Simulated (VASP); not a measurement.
# Quasiparticle energies of Al2O3 in VASP, part 6 of 6

How does the gap of Al2O3 change from the starting functional to GW? The cell has space group R-3, a computed entry that need not be the common form of this compound. The start is a computed cell from the Materials Project.

VASP 6.6.1, plane waves and PAW; the level of theory is named at each step.

So far, quasiparticle gap on the mesh (eV): step 5 (evGW0) 9.12. Also gap on the k-mesh (eV): step 4 (empty bands) 5.99.

## (6) evGW (continued)

Level of this step: evGW on LDA; plane waves and PAW (Al_GW, O_GW) (VASP).

From OUTCAR (step 6):

```text
   NELECT =      48.0000    total number of electrons

 E-fermi :   7.3010

 QP shifts <psi_nk| G(iteration)W_0 |psi_nk>: iteration 2
 k-point   1 :       0.0000    0.0000    0.0000
  band No. old QP-enery  QP-energies   sigma(KS)   T+V_ion+V_H  V^pw_x(r,r')   Z            occupation Imag(sigma)
    ...
     21       2.2457       1.7863     -21.4099      23.0981     -25.2043       0.8241       2.0000       0.0780
     22       3.0659       2.6340     -21.7490      24.2928     -25.4215       0.8272       2.0000       0.0738
     23       3.0988       2.6642     -21.8361      24.4090     -25.5385       0.8264       2.0000       0.0747
     24       3.0988       2.6642     -21.8361      24.4090     -25.5385       0.8264       2.0000       0.0747
     25      11.8030      12.0824     -11.8560      23.9806      -8.3203       0.8688       0.0000      -0.0552
     26      14.8033      15.1265     -10.2100      25.3873      -6.2244       0.8643       0.0000      -0.0686
     27      16.9647      17.3306     -10.2792      27.6709      -6.0777       0.8568       0.0000      -0.0736
     28      17.5102      17.8800      -9.8522      27.7938      -5.7273       0.8572       0.0000      -0.0763
    ...

 k-point   2 :       0.2500    0.0000    0.0000
  band No. old QP-enery  QP-energies   sigma(KS)   T+V_ion+V_H  V^pw_x(r,r')   Z            occupation Imag(sigma)
    ...
     21       2.1279       1.6708     -21.3927      22.9667     -25.1255       0.8252       2.0000       0.0764
     22       2.5558       2.1047     -21.3321      23.3409     -25.0802       0.8246       2.0000       0.0765
     23       2.9752       2.5341     -21.7186      24.1596     -25.4672       0.8255       2.0000       0.0756
     24       3.0514       2.6150     -21.8107      24.3339     -25.5278       0.8261       2.0000       0.0746
     25      13.1213      13.4152     -12.5571      26.0199      -9.0069       0.8605       0.0000      -0.0568
     26      15.6151      15.9655     -10.5507      26.5741      -6.5556       0.8584       0.0000      -0.0710
     27      16.0010      16.3404     -10.2892      26.6842      -6.1903       0.8613       0.0000      -0.0703
     28      16.7144      17.0533     -10.4723      27.5816      -6.3044       0.8581       0.0000      -0.0740
    ...

 QP shifts <psi_nk| G(iteration)W_0 |psi_nk>: iteration 3
 k-point   1 :       0.0000    0.0000    0.0000
  band No. old QP-enery  QP-energies   sigma(KS)   T+V_ion+V_H  V^pw_x(r,r')   Z            occupation Imag(sigma)
    ...
     21       1.7863       1.6594     -21.4647      23.0981     -25.2043       0.8299       2.0000       0.0741
     22       2.6340       2.5136     -21.8033      24.2928     -25.4215       0.8329       2.0000       0.0700
     23       2.6642       2.5431     -21.8903      24.4090     -25.5385       0.8322       2.0000       0.0711
     24       2.6642       2.5431     -21.8903      24.4090     -25.5385       0.8322       2.0000       0.0711
     25      12.0824      12.1336     -11.8395      23.9806      -8.3203       0.8727       0.0000      -0.0560
     26      15.1265      15.1911     -10.1864      25.3873      -6.2244       0.8684       0.0000      -0.0669
     27      17.3306      17.4026     -10.2566      27.6709      -6.0777       0.8612       0.0000      -0.0718
     28      17.8800      17.9542      -9.8277      27.7938      -5.7273       0.8614       0.0000      -0.0738
    ...

 QP shifts <psi_nk| G(iteration)W_0 |psi_nk>: iteration 4
 k-point   1 :       0.0000    0.0000    0.0000
  band No. old QP-enery  QP-energies   sigma(KS)   T+V_ion+V_H  V^pw_x(r,r')   Z            occupation Imag(sigma)
    ...
     21       1.6594       1.6267     -21.4780      23.0981     -25.2043       0.8313       2.0000       0.0732
     22       2.5136       2.4824     -21.8165      24.2928     -25.4215       0.8344       2.0000       0.0690
     23       2.5431       2.5119     -21.9034      24.4090     -25.5385       0.8336       2.0000       0.0703
     24       2.5431       2.5119     -21.9034      24.4090     -25.5385       0.8336       2.0000       0.0703
     25      12.1336      12.1444     -11.8347      23.9806      -8.3203       0.8751       0.0000      -0.0553
     26      15.1911      15.2054     -10.1798      25.3873      -6.2244       0.8693       0.0000      -0.0666
     27      17.4026      17.4188     -10.2495      27.6709      -6.0777       0.8623       0.0000      -0.0714
     28      17.9542      17.9709      -9.8202      27.7938      -5.7273       0.8627       0.0000      -0.0734
    ...

[... 16 parts as in an earlier step ...]

[... 22 further parts left out ...]
```

This step gave:

* quasiparticle gap on the mesh: 9.629 eV
* smallest direct quasiparticle gap on the mesh: 9.633 eV

QP gap by iteration, by row:

```tsv
iteration	gap (eV)	direct gap (eV)
1	8.699	8.704
2	9.414	9.418
3	9.587	9.591
4	9.629	9.633
```

GW takes the gap from 5.985 to 9.629 eV. That is +510 meV against evGW0 on LDA. The last pass still moved it by +42 meV. The value holds for 372 bands, ENCUTGW = 150 eV and this mesh, and isn't shown to be converged in them.

## (7) Summary

This step: GW series: evGW0 on LDA, evGW on LDA; plane waves and PAW (VASP 6.6.1).

This step runs nothing: it gathers the runs above.

Cost is wall time times ranks on a shared host, with the step that makes the empty bands. GW runs:

```tsv
level	bands	ENCUTGW (eV)	NOMEGA	k mesh	starting gap (eV)	quasiparticle gap (eV)	direct gap (eV)	cost (core minutes)
evGW0 on LDA	372	150	48	4x4x4	5.985	9.119	9.124	158.3
evGW on LDA	372	150	48	4x4x4	5.985	9.629	9.633	159.9
```

## (8) What came out

| Quantity | Value |
| --- | --- |
| evGW0 on LDA, 372 bands, ENCUTGW 150 eV, NOMEGA 48, mesh 4×4×4 | 5.985 → 9.119 eV |
| evGW on LDA, 372 bands, ENCUTGW 150 eV, NOMEGA 48, mesh 4×4×4 | 5.985 → 9.629 eV |

In words: evGW0 gives a quasiparticle gap of 9.119 eV on the mesh, 3.13 eV over the LDA gap on the same mesh. On mesh and path the starting valence top lies at (0.104, 0, -0.104) and the conduction bottom at Γ, so the starting gap is indirect. At the starting level the gap on the GW mesh lies within 20 meV of that on the path. Over the final values of the levels run here the gap spans 9.12 to 9.63 eV. In evGW0 the first pass, which is the one-shot result, gives 8.699 eV and pass 4 gives 9.119 eV; the last pass changed the gap by +8 meV, so the loop is converged. In evGW the first pass, which is the one-shot result, gives 8.699 eV and pass 4 gives 9.629 eV; the last pass changed the gap by +42 meV, so more passes would move it further. Bands, response cutoff and mesh weren't tested for convergence. The given cell is kept, although it stands at -7.9 GPa at LDA and ENCUT = 440 eV, which holds the mismatch of the given cell with this functional and any basis-set error; the relaxation of the atoms, at LDA and ENCUT = 520 eV, gave -2.3 GPa. Not tabulated here, as repeats of values shown or as unfit to read for their mesh, reference level or band range: gaps (relaxation); eps2 curves (empty bands); eps1 curves and static values (empty bands).

Measured cost of this study's runs, whether or not they are used above (VASP, LDA, Al2O3, 10 atoms), all on 4 MPI ranks of Intel Xeon 6975P-C (Granite Rapids), shared host:

| run | k-mesh | cutoff | bands | screening cutoff | wall time |
| --- | --- | --- | --- | --- | --- |
| relaxation of atoms | 5×5×5 | 520 eV | – | – | 21 s |
| SCF and bands | 4×4×4 | 440 eV | – | – | 22 s |
| empty bands | 4×4×4 | 440 eV | – | – | 30 s |
| ALGO = EVGW0 | 4×4×4 | 440 eV | 372 | 150 eV | 39 min |
| ALGO = EVGW | 4×4×4 | 440 eV | 372 | 150 eV | 39 min |

Each time is that of one step. Some steps read the files of earlier runs, which need not all be listed here.

[Lines on the potential files, build, host, timing and source positions are cut from VASP's logs without a mark.]

[Logs are printed without paths, hosts, clocks, repeated set-up lines and the standing remarks that a program may print on its own settings, such as how far it seeks lower states.]

[Hosts, paths, dates, database ids (printed as entryN), source tags and the programs' standing remarks are cut or masked in the printed files.]

[Pressures printed for these runs are not shown converged in the cutoff: they can be off by several GPa and have the wrong sign.]

[In band tables of VASP the shares of atoms and orbitals are scaled to a sum of 1 inside the atoms' spheres.]
